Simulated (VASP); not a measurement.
# Nb2AlC (P6_3/mmc) in VASP: notebook

Nb2AlC is run at these levels: PBEsol; tasks: single point.

Everything below comes from runs of VASP 6.6.1. Logs are shortened: lines on timing, memory, paths and dates and some standing lists are left out, and cuts for length are marked.

### Step 1. The cell of the first run

It takes space group P6_3/mmc (No. 194, hexagonal). The conventional cell has a = 3.151 Å, b = 3.151 Å, c = 14.126 Å, α = 90.00°, β = 90.00°, γ = 120.00°. Within 4.0 Å of Al (site symmetry -6m2) lie 6 Nb at 2.94 Å and 6 Al at 3.15 Å and 6 C at 3.97 Å. Within 3.2 Å of Nb (site symmetry 3m) lie 3 C at 2.19 Å and 3 Al at 2.94 Å and 9 Nb at 3.06 to 3.15 Å. Within 2.9 Å of C (site symmetry -3m) lie 6 Nb at 2.19 Å.

### Step 2. Single point, PBEsol (15.18 Å³/atom)

File INCAR:

```
SYSTEM = Nb2AlC
PREC = Accurate ; ENCUT = 520
EDIFF = 1E-6 ; ISMEAR = 0
SIGMA = 0.1 ; LREAL = .False.
LASPH = .True. ; NELM = 100
ALGO = Normal ; ISIF = 2
LWAVE = .False. ; LCHARG = .False.
GGA = PS ; NBANDS = 43
```

File KPOINTS:

```
Automatic mesh
0
Gamma
  12 12 4
  0 0 0
```

File POSCAR:

```
Nb2AlC
1.0
    3.1506452508      0.0000000000      0.0000000000
   -1.5753226254      2.7285388255      0.0000000000
    0.0000000000      0.0000000000     14.1262211773
Al Nb C
2 4 2
Direct
    0.3333333333      0.6666666667      0.7500000000
    0.6666666667      0.3333333333      0.2500000000
    0.3333333333      0.6666666667      0.0869391843
    0.6666666667      0.3333333333      0.5869391843
    0.6666666667      0.3333333333      0.9130608157
    0.3333333333      0.6666666667      0.4130608157
    0.0000000000      0.0000000000      0.0000000000
    0.0000000000      0.0000000000      0.5000000000
```

Potentials or basis: VASP PAW PBE potentials, release 64 (Al, Nb_sv, C).

Run with:

```bash
> cat potpaw_PBE.64/Al/POTCAR potpaw_PBE.64/Nb_sv/POTCAR potpaw_PBE.64/C/POTCAR > POTCAR
> mpirun -np 1 vasp_std > vasp.out
```

OUTCAR:

```text
SYSTEM = Nb2AlC
   PREC = Accurate
   ENCUT = 520
   EDIFF = 1E-6
   ISMEAR = 0
   LREAL = .False.
   LASPH = .True.
   NELM = 100
   ISIF = 2
   GGA = PS

 ion  position               nearest neighbor table
   1  0.333  0.667  0.750-   4 2.94   5 2.94   4 2.94   5 2.94   4 2.94   5 2.94
   2  0.667  0.333  0.250-   3 2.94   6 2.94   3 2.94   6 2.94   3 2.94   6 2.94
   3  0.333  0.667  0.087-   7 2.19   7 2.19   7 2.19   2 2.94   2 2.94   2 2.94
   4  0.667  0.333  0.587-   8 2.19   8 2.19   8 2.19   1 2.94   1 2.94   1 2.94
   5  0.667  0.333  0.913-   7 2.19   7 2.19   7 2.19   1 2.94   1 2.94   1 2.94
   6  0.333  0.667  0.413-   8 2.19   8 2.19   8 2.19   2 2.94   2 2.94   2 2.94
   7  0.000  0.000  0.000-   3 2.19   5 2.19   3 2.19   5 2.19   5 2.19   3 2.19
   8  0.000  0.000  0.500-   4 2.19   6 2.19   6 2.19   4 2.19   4 2.19   6 2.19

  LATTYP: Found a hexagonal cell.
 ALAT       =     3.1506452508
 C/A-ratio  =     4.4835962328

  Lattice vectors:

 A1 = (   3.1506452508,   0.0000000000,   0.0000000000)
 A2 = (  -1.5753226254,   2.7285388255,   0.0000000000)
 A3 = (   0.0000000000,   0.0000000000,  14.1262211773)

Analysis of symmetry for initial positions (statically):
=====================================================================
 Subroutine PRICEL returns:
 Original cell was already a primitive cell.

 Routine SETGRP: Setting up the symmetry group for a
 hexagonal supercell.

 Subroutine GETGRP returns: Found 24 space group operations
 (whereof 12 operations were pure point group operations)
 out of a pool of 24 trial point group operations.

The static configuration has the point symmetry D_3d.
 The point group associated with its full space group is D_6h.

Analysis of symmetry for dynamics (positions and initial velocities):
=====================================================================
 Subroutine PRICEL returns:
 Original cell was already a primitive cell.

 Routine SETGRP: Setting up the symmetry group for a
 hexagonal supercell.

 Subroutine GETGRP returns: Found 24 space group operations
 (whereof 12 operations were pure point group operations)
 out of a pool of 24 trial point group operations.

The dynamic configuration has the point symmetry D_3d.
 The point group associated with its full space group is D_6h.

 Subroutine INISYM returns: Found 24 space group operations
 (whereof 12 operations are pure point group operations),
 and found     1 'primitive' translations

----------------------------------------------------------------------------------------
[... 113 lines left out ...]
   POTIM  = 0.5000    time-step for ionic-motion
   TEBEG  =    0.0;   TEEND  =   0.0 temperature during run
   PSTRESS=    0.0 pullay stress
   NELECT =      66.0000    total number of electrons
   NUPDOWN=      -1.0000    fix difference up-down
   EMIN   =  10.00;   EMAX   =-10.00  energy-range for DOS
   EFERMI =   0.00;   METHOD = LEGACY
   ISMEAR =     0;   SIGMA  =   0.10  broadening in eV -4-tet -1-fermi 0-gaus
   EFERMI_NEDOS =   21; number of points for ismear=-14 and -15
   IALGO  =     38    algorithm
   IMIX   =      4    mixing-type and parameters
     AMIX     =   0.40;   BMIX     =  1.00
     AMIX_MAG =   1.60;   BMIX_MAG =  1.00
  volume/ion in A,a.u.               =      15.18       102.44
  Fermi-wavevector in a.u.,A,eV,Ry     =   1.335993  2.524661 24.284739  1.784878
  Thomas-Fermi vector in A             =   2.464654
   LORBIT       =      0    0 simple, 1 ext, 2 COOP (PROOUT), +10 PAW based schemes
   GGA     = PS    functional components
   LHFCALC =     F    Hartree Fock is set to
   AEXX    =    0.0000 exact exchange contribution
   IVDW    =     0    specifies the selected vdW correction
   LEPSILON=     F    determine dielectric tensor
   LRPA    =     F    only Hartree local field effects (RPA)
 non-spin polarized calculation
 Gauss-broadening in eV      SIGMA  =   0.10
  energy-cutoff  :      520.00
  volume of cell :      121.44
 maximum number of plane-waves:      3296
 NGX is ok and might be reduce to    24
   NGX = 11   NGY = 11   NGZ = 53

 number of electron      65.9999997 magnetization

 Free energy of the ion-electron system (eV)
  ---------------------------------------------------
  ext. energy  EPLUGINS =         0.00000000
  ---------------------------------------------------
  free energy    TOTEN  =       -75.77425249 eV

  energy without entropy =      -75.75601268  energy(sigma->0) =      -75.76513258

 E-fermi :   9.7391     XC(G=0): -11.8135

 val. band max:        9.7240195866   @ k =   0.3333   0.1667   0.2500
 cond. band min:       9.7425611740   @ k =   0.0833   0.0833   0.2500
 fundamental gap:      0.0185415874
 Fermi energy:         9.7390570546

 k-point     1 :       0.0000    0.0000    0.0000
  band No.  band energies     occupation
      1     -45.3331      2.00000
      2     -45.3330      2.00000
      3     -45.2513      2.00000
      4     -45.2512      2.00000
      5     -21.7828      2.00000
      6     -21.7781      2.00000
[... 1093 lines left out ...]
     42      12.2849      0.00000
     43      13.0446      0.00000

 [... further k-points ...]

------------------------ aborting loop because EDIFF is reached ----------------------------------------

  FORCE on cell =-STRESS in cart. coord.  units (eV):
  Direction    XX          YY          ZZ          XY          YZ          ZX
  --------------------------------------------------------------------------------------
  -------------------------------------------------------------------------------------
  Total       -7.3448390     -7.3448390     -7.4048150      0.0000000      0.0000000      0.0000000
  in kB      -96.9029984    -96.9029984    -97.6942832      0.0000000      0.0000000      0.0000000
  external PRESSURE =     -97.1667600 kB  Pullay stress =       0.0000000 kB

 VOLUME and BASIS-vectors are now :
 -----------------------------------------------------------------------------
  energy-cutoff  :      520.00
  volume of cell :      121.44
      direct lattice vectors                 reciprocal lattice vectors
     3.150645251  0.000000000  0.000000000     0.317395302  0.183248263  0.000000000
    -1.575322625  2.728538825  0.000000000     0.000000000  0.366496526  0.000000000
     0.000000000  0.000000000 14.126221177     0.000000000  0.000000000  0.070790340

 POSITION                                       TOTAL-FORCE (eV/Angst)
 -----------------------------------------------------------------------------------
     -0.00000      1.81903     10.59467        -0.000000      0.000000      0.000000
      1.57532      0.90951      3.53156         0.000000      0.000000      0.000000
     -0.00000      1.81903      1.22812        -0.000000     -0.000000     -0.011636
      1.57532      0.90951      8.29123        -0.000000      0.000000     -0.011636
      1.57532      0.90951     12.89810         0.000000      0.000000      0.011636
     -0.00000      1.81903      5.83499         0.000000     -0.000000      0.011636
      0.00000      0.00000      0.00000         0.000000      0.000000      0.000000
      0.00000      0.00000      7.06311         0.000000      0.000000      0.000000
 -----------------------------------------------------------------------------------
    total drift:                               -0.000000      0.000000     -0.000000

  FREE ENERGIE OF THE ION-ELECTRON SYSTEM (eV)
  ---------------------------------------------------
  free  energy   TOTEN  =       -75.7742524879 eV

  energy  without entropy=      -75.7560126813  energy(sigma->0) =      -75.76513258
```

stdout:

```text
POSCAR found type information on POSCAR AlNbC
 POSCAR found :  3 types and       8 ions
 scaLAPACK will be used
 -----------------------------------------------------------------------------
|                                                                             |
|                                                                             |
|     You enforced a specific xc type in the INCAR file but a different       |
|     I HOPE YOU KNOW WHAT YOU ARE DOING!                                     |
|                                                                             |
 -----------------------------------------------------------------------------

 LDA part: xc-table for (Slater+PW92), standard interpolation
 POSCAR, INCAR and KPOINTS ok, starting setup
 FFT: planning ... GRIDC
 FFT: planning ... GRID_SOFT
 FFT: planning ... GRID
 WAVECAR not read
 entering main loop
```

It took 8 min on 1 thread of Intel Xeon 8259CL, shared host; peak memory 0.39 GiB.

What came out:

* Free energy: -75.7743 eV
* Pressure: -9.7 GPa
* Largest force: 0.012 eV/Å
* Band gap on the k mesh: zero (bands 33 and 34 overlap by 2.24 eV)

Forces in eV/Å, atoms in the order of the input:
```
Al   0.000  0.000  0.000
Al   0.000  0.000  0.000
Nb   0.000  0.000 -0.012
Nb   0.000  0.000 -0.012
Nb   0.000  0.000  0.012
Nb   0.000  0.000  0.012
C    0.000  0.000  0.000
C    0.000  0.000  0.000
```

Stress tensor (GPa, compression positive):
```
-9.69  0.00  0.00
 0.00 -9.69  0.00
 0.00  0.00 -9.77
```

Caveat: the cell stands under tension; the PAW data sets were made with another functional, which shifts forces and pressure a little.

### Step 3. Single point, PBEsol

This run uses another cell than the first one, of 14.32 Å³/atom.

File INCAR:

```
SYSTEM = Nb2AlC
PREC = Accurate ; ENCUT = 520
EDIFF = 1E-7 ; ISMEAR = 0
SIGMA = 0.1 ; LREAL = .False.
LASPH = .True. ; NELM = 60
ALGO = Normal ; ISIF = 2
LWAVE = .False. ; LCHARG = .False.
GGA = PS ; NBANDS = 43
```

KPOINTS is that of step 2.

File POSCAR:

```
Nb2AlC
1.0
    3.0904134109      0.0000000000      0.0000000000
   -1.5452067054      2.6763765220      0.0000000000
    0.0000000000      0.0000000000     13.8511550255
Al Nb C
2 4 2
Direct
    0.3333333333      0.6666666667      0.7500000000
    0.6666666667      0.3333333333      0.2500000000
    0.3333333333      0.6666666667      0.0890011484
    0.6666666667      0.3333333333      0.5890011484
    0.6666666667      0.3333333333      0.9109988516
    0.3333333333      0.6666666667      0.4109988516
    0.0000000000      0.0000000000      0.0000000000
    0.0000000000      0.0000000000      0.5000000000
```

Potentials or basis: VASP PAW PBE potentials, release 64 (Al, Nb_sv, C).

Run with:

```bash
> cat potpaw_PBE.64/Al/POTCAR potpaw_PBE.64/Nb_sv/POTCAR potpaw_PBE.64/C/POTCAR > POTCAR
> mpirun -np 1 vasp_std > vasp.out
```

It took 8.5 min on 1 thread of Intel Xeon 8259CL, shared host; peak memory 0.39 GiB.

The run converged. Its results:

```
Free energy            : -75.9944 eV
Pressure               : -0.3 GPa
Largest force          : 0.017 eV/Å
Band gap on the k mesh : zero (bands 33 and 34 overlap by 2.48 eV)
```

Forces on the atoms (eV/Å):
```
Al   0.000  0.000  0.000
Al   0.000  0.000  0.000
Nb   0.000  0.000 -0.017
Nb   0.000  0.000 -0.017
Nb   0.000  0.000  0.017
Nb   0.000  0.000  0.017
C    0.000  0.000  0.000
C    0.000  0.000  0.000
```

Levels at points of the mesh, in eV from the Fermi level:
| k point | band 31 | band 32 | band 33 | band 34 | band 35 | band 36 |
| --- | --- | --- | --- | --- | --- | --- |
| (0.00, 0.00, 0.00) | -0.35 | -0.35 | -0.32 | -0.32 | 1.07 | 1.07 |
| (0.50, 0.00, 0.00) | -1.37 | -1.28 | 1.10 | 1.53 | 1.77 | 1.83 |
| (0.00, 0.00, 0.50) | -0.33 | -0.33 | -0.33 | -0.33 | 1.12 | 1.12 |
| (0.50, 0.00, 0.50) | -1.33 | -1.33 | 1.54 | 1.54 | 1.72 | 1.72 |

Caveat: the PAW data sets were made with another functional, which shifts forces and pressure a little.
